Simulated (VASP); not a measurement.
# Al2Zn (P-3m1) in VASP: a series of runs, part 2 of 2

VASP 6.6.1. Earlier steps stand in the parts before.

## (3) Single point, PBEsol

Contents of INCAR:

```
SYSTEM = Al2Zn
ALGO = Fast ; EDIFF = 1E-7
ENCUT = 520 ; GGA = PS
ISIF = 2 ; ISMEAR = 0
LASPH = .True. ; LCHARG = .True.
LELF = .True. ; LREAL = .False.
LVHAR = .True. ; LWAVE = .False.
NBANDS = 16 ; NELM = 100
PREC = Accurate ; SIGMA = 0.15
```

Contents of KPOINTS:

```
k-points
0
Gamma
  18 18 6
  0 0 0
```

Contents of POSCAR:

```
Al2Zn
1.0
    2.7947723337      0.0000000000      0.0000000000
   -1.3973861669      2.4203438388      0.0000000000
    0.0000000000      0.0000000000      6.9148254767
Al Zn
2 1
Direct
    0.3333333333      0.6666666667      0.3170377811
    0.6666666667      0.3333333333      0.6829622189
    0.0000000000      0.0000000000      0.0000000000
```

Potentials or basis: VASP PAW PBE potentials, release 64 (Al, Zn).

The run is started by

```console
cat potpaw_PBE.64/Al/POTCAR potpaw_PBE.64/Zn/POTCAR > POTCAR
mpirun -np 1 vasp_std > vasp.out
```

Wall time 5.3 min (1 thread of Intel Xeon 8259CL, shared host); peak memory 0.29 GiB.

Results (log left out):

```yaml
Free_energy: -9.6711 eV
Pressure: 0.8 GPa
Largest_force: 0.553 eV/Å
Band_gap_on_the_k_mesh: zero (bands 9 and 10 overlap by 3.81 eV)
```

Forces in eV/Å, atoms in the order of the input:
```
Al   0.000  0.000  0.553
Al   0.000  0.000 -0.553
Zn   0.000  0.000  0.000
```

Stress tensor (GPa, compression positive):
```
0.84 0.00 0.00
0.00 0.84 0.00
0.00 0.00 0.70
```

Levels at points of the mesh, in eV from the Fermi level:
```
           k point  band 6  band 7  band 8  band 9  band 10  band 11  band 12  band 13
(0.00, 0.00, 0.00)   -7.45   -7.45   -7.24    0.73     1.80    11.87    11.87    12.37
(0.50, 0.00, 0.00)   -4.83   -4.49   -2.74   -1.65    -1.31    -0.62     6.39     6.54
(0.00, 0.00, 0.50)   -7.45   -7.45   -4.34   -3.68     7.26     8.25    12.40    12.40
(0.50, 0.00, 0.50)   -4.39   -4.02   -3.89   -3.40     1.68     2.08     2.27     2.80
```

Caveat: the PAW data sets were made with another functional, which shifts forces and pressure a little.

## (4) Single point, PBEsol

Contents of INCAR:

```
SYSTEM = Al2Zn
PREC = Accurate
ENCUT = 520
EDIFF = 1E-6
ISMEAR = 0
SIGMA = 0.15
LREAL = .False.
LASPH = .True.
NELM = 60
ALGO = Fast
ISIF = 2
LWAVE = .False.
LCHARG = .False.
GGA = PS
NBANDS = 16
```

Contents of KPOINTS:

```
Automatic mesh
0
Gamma
  18 18 6
  0 0 0
```

Contents of POSCAR:

```
Al2Zn
1.0
    2.6299932400      0.0000000000      0.0000000000
   -1.3149966200      2.2776409576      0.0000000000
    0.0000000000      0.0000000000      7.8084499296
Al Zn
2 1
Direct
    0.3333333333      0.6666666667      0.3531919835
    0.6666666667      0.3333333333      0.6468080165
    0.0000000000      0.0000000000      0.0000000000
```

The run is started by

```console
cat potpaw_PBE.64/Al/POTCAR potpaw_PBE.64/Zn/POTCAR > POTCAR
mpirun -np 1 vasp_std > vasp.out
```

Wall time 3.4 min (1 thread of Intel Xeon 8259CL, shared host); peak memory 0.27 GiB.

It converged, with:

- Free energy: -9.3215 eV
- Pressure: 6.2 GPa
- Largest force: 0.842 eV/Å
- Band gap on the k mesh: zero (bands 9 and 10 overlap by 2.34 eV)

Forces in eV/Å, atoms in the order of the input:
```
Al   0.000  0.000 -0.842
Al   0.000  0.000  0.842
Zn   0.000  0.000  0.000
```

Stress tensor (GPa, compression positive):
```
 9.74  0.00  0.00
 0.00  9.74  0.00
 0.00  0.00 -0.99
```

Levels at points of the mesh, in eV from the Fermi level:
```
           k point  band 5  band 6  band 7  band 8  band 9  band 10  band 11  band 12  band 13  band 14
(0.00, 0.00, 0.00)   -7.62   -7.51   -7.10   -7.10   -1.32    -1.00     9.73    10.50    13.71    13.71
(0.50, 0.00, 0.00)   -6.82   -4.66   -4.53   -2.00   -1.50    -0.90    -0.12     4.57     5.57     5.65
(0.00, 0.00, 0.50)   -7.62   -7.10   -7.10   -5.56   -4.95     3.54     4.54    13.76    13.76    14.07
(0.50, 0.00, 0.50)   -6.82   -4.70   -4.36   -2.60   -2.16     0.91     1.68     1.83     2.52     8.41
```

Caveat: the stress differs along the axes, from -1 to 10 GPa; the PAW data sets were made with another functional, which shifts forces and pressure a little.

## (5) Single point, PBEsol

Contents of INCAR:

```
  PREC = Accurate
  ENCUT = 520
  EDIFF = 1E-7
  ISMEAR = 0
  SIGMA = 0.15
  LREAL = False
  LASPH = True
  NELM = 100
  ALGO = Fast
  ISIF = 2
  LWAVE = False
  LCHARG = False
  GGA = PS
  NBANDS = 16
```

Contents of KPOINTS:

```
Automatic mesh
0
Gamma
  18 18 6
```

Contents of POSCAR:

```
Al2Zn
1.0
    2.9313174243      0.0000000000      0.0000000000
   -1.4656587122      2.5385953560      0.0000000000
    0.0000000000      0.0000000000      6.2856239529
Al Zn
2 1
Direct
    0.3333333333      0.6666666667      0.3411309415
    0.6666666667      0.3333333333      0.6588690585
    0.0000000000      0.0000000000      0.0000000000
```

The run is started by

```console
cat potpaw_PBE.64/Al/POTCAR potpaw_PBE.64/Zn/POTCAR > POTCAR
mpirun -np 1 vasp_std > vasp.out
```

Run time: 3.9 min. Hardware: 1 thread of Intel Xeon 8259CL, shared host; peak memory 0.28 GiB.

The run converged. Its results:

* Free energy: -9.5813 eV
* Pressure: 2.1 GPa
* Largest force: 1.069 eV/Å
* Band gap on the k mesh: zero (bands 9 and 10 overlap by 5.42 eV)

Forces on the atoms (eV/Å):
```
Al   0.000  0.000 -1.069
Al   0.000  0.000  1.069
Zn   0.000  0.000  0.000
```

Stress tensor (GPa, compression positive):
```
0.12 0.00 0.00
0.00 0.12 0.00
0.00 0.00 6.14
```

Levels at points of the mesh, in eV from the Fermi level:
| k point | band 5 | band 6 | band 7 | band 8 | band 9 | band 10 | band 11 | band 12 | band 13 | band 14 |
| --- | --- | --- | --- | --- | --- | --- | --- | --- | --- | --- |
| (0.00, 0.00, 0.00) | -7.36 | -7.36 | -7.29 | -6.95 | 3.46 | 4.19 | 9.59 | 9.59 | 9.82 | 9.82 |
| (0.50, 0.00, 0.00) | -7.12 | -5.52 | -5.09 | -2.29 | -1.61 | -1.32 | -0.38 | 4.67 | 6.10 | 8.50 |
| (0.00, 0.00, 0.50) | -7.58 | -7.36 | -7.36 | -3.27 | -1.73 | 9.64 | 9.64 | 10.36 | 10.36 | 10.58 |
| (0.50, 0.00, 0.50) | -7.12 | -5.02 | -4.81 | -3.86 | -3.46 | 2.07 | 3.06 | 3.31 | 3.93 | 5.12 |

Caveat: the stress differs along the axes, from 0 to 6 GPa; the PAW data sets were made with another functional, which shifts forces and pressure a little.

## (6) Single point, PBEsol

Contents of INCAR:

```
PREC = Accurate
ENCUT = 520
EDIFF = 1E-6
ISMEAR = 0
SIGMA = 0.15
LREAL = F
LASPH = T
NELM = 60
ALGO = Fast
ISIF = 2
LWAVE = F
LCHARG = F
GGA = PS
NBANDS = 16
```

Contents of KPOINTS:

```
regular mesh
0
Gamma
  18 18 6
```

Contents of POSCAR:

```
Al2Zn
1.0
    2.6805682273      0.0000000000      0.0000000000
   -1.3402841137      2.3214401814      0.0000000000
    0.0000000000      0.0000000000      7.5165813661
Al Zn
2 1
Direct
    0.3333333333      0.6666666667      0.2929301589
    0.6666666667      0.3333333333      0.7070698411
    0.0000000000      0.0000000000      0.0000000000
```

Potentials or basis: VASP PAW PBE potentials, release 64 (Al, Zn).

The run is started by

```console
cat potpaw_PBE.64/Al/POTCAR potpaw_PBE.64/Zn/POTCAR > POTCAR
mpirun -np 1 vasp_std > vasp.out
```

It took 3.3 min on 1 thread of Intel Xeon 8259CL, shared host; peak memory 0.27 GiB.

It converged, with:

- Free energy: -9.3169 eV
- Pressure: 6.4 GPa
- Largest force: 0.913 eV/Å
- Band gap on the k mesh: zero (bands 9 and 10 overlap by 2.69 eV)

Forces in eV/Å, atoms in the order of the input:
```
Al   0.000  0.000  0.913
Al   0.000  0.000 -0.913
Zn   0.000  0.000  0.000
```

Stress tensor (GPa, compression positive):
```
8.07 0.00 0.00
0.00 8.07 0.00
0.00 0.00 3.09
```

Levels at points of the mesh, in eV from the Fermi level:
| k point | band 5 | band 6 | band 7 | band 8 | band 9 | band 10 | band 11 | band 12 | band 13 | band 14 |
| --- | --- | --- | --- | --- | --- | --- | --- | --- | --- | --- |
| (0.00, 0.00, 0.00) | -8.01 | -7.59 | -7.59 | -7.15 | -1.30 | 0.47 | 10.92 | 12.09 | 13.46 | 13.46 |
| (0.50, 0.00, 0.00) | -7.26 | -4.55 | -4.07 | -3.14 | -1.55 | -0.98 | -0.08 | 4.96 | 6.10 | 6.14 |
| (0.00, 0.00, 0.50) | -8.01 | -7.59 | -7.59 | -5.07 | -4.66 | 5.01 | 5.37 | 13.71 | 13.71 | 14.01 |
| (0.50, 0.00, 0.50) | -7.26 | -4.35 | -3.78 | -3.70 | -2.70 | 1.17 | 1.67 | 1.93 | 2.80 | 8.25 |

Caveat: the cell stands under pressure; the PAW data sets were made with another functional, which shifts forces and pressure a little.

## (7) Summary

```csv
cell,further INCAR settings,gap on the mesh (eV),pressure (GPa),largest force (eV/Å)
"a = 2.735, b = 2.735, c = 7.219 Å, angles 90.0, 90.0, 120.0°, 3 atoms, atomic positions A",ALGO = Fast; EDIFF = 1e-06; NBANDS = 16,none,0.9,0.04
"a = 2.795, b = 2.795, c = 6.915 Å, angles 90.0, 90.0, 120.0°, 3 atoms, atomic positions B",ALGO = Fast; EDIFF = 1e-07; NBANDS = 16,none,0.8,0.55
"a = 2.630, b = 2.630, c = 7.808 Å, angles 90.0, 90.0, 120.0°, 3 atoms, atomic positions C",ALGO = Fast; EDIFF = 1e-06; NBANDS = 16,none,6.2,0.84
"a = 2.931, b = 2.931, c = 6.286 Å, angles 90.0, 90.0, 120.0°, 3 atoms, atomic positions D",ALGO = Fast; EDIFF = 1e-07; NBANDS = 16,none,2.1,1.07
"a = 2.681, b = 2.681, c = 7.517 Å, angles 90.0, 90.0, 120.0°, 3 atoms, atomic positions E",ALGO = Fast; EDIFF = 1e-06; NBANDS = 16,none,6.4,0.91
```

Alike in all rows: task single point; level PBEsol; potentials or basis VASP PAW PBE potentials, release 64 (Al, Zn); no spin polarisation; k mesh 18 × 18 × 6; cutoff (eV) 520; smearing gaussian 0.15 eV.

Caveats: the PAW data sets were made with another functional, which shifts forces and pressure a little; the stress differs along the axes, from -3 to 3 GPa (at least some runs); the stress differs along the axes, from -1 to 10 GPa (at least some runs); the stress differs along the axes, from 0 to 6 GPa (at least some runs); the cell stands under pressure (at least some runs).

Total energies depend on the potentials used, so only differences within one code and one set of settings carry meaning.
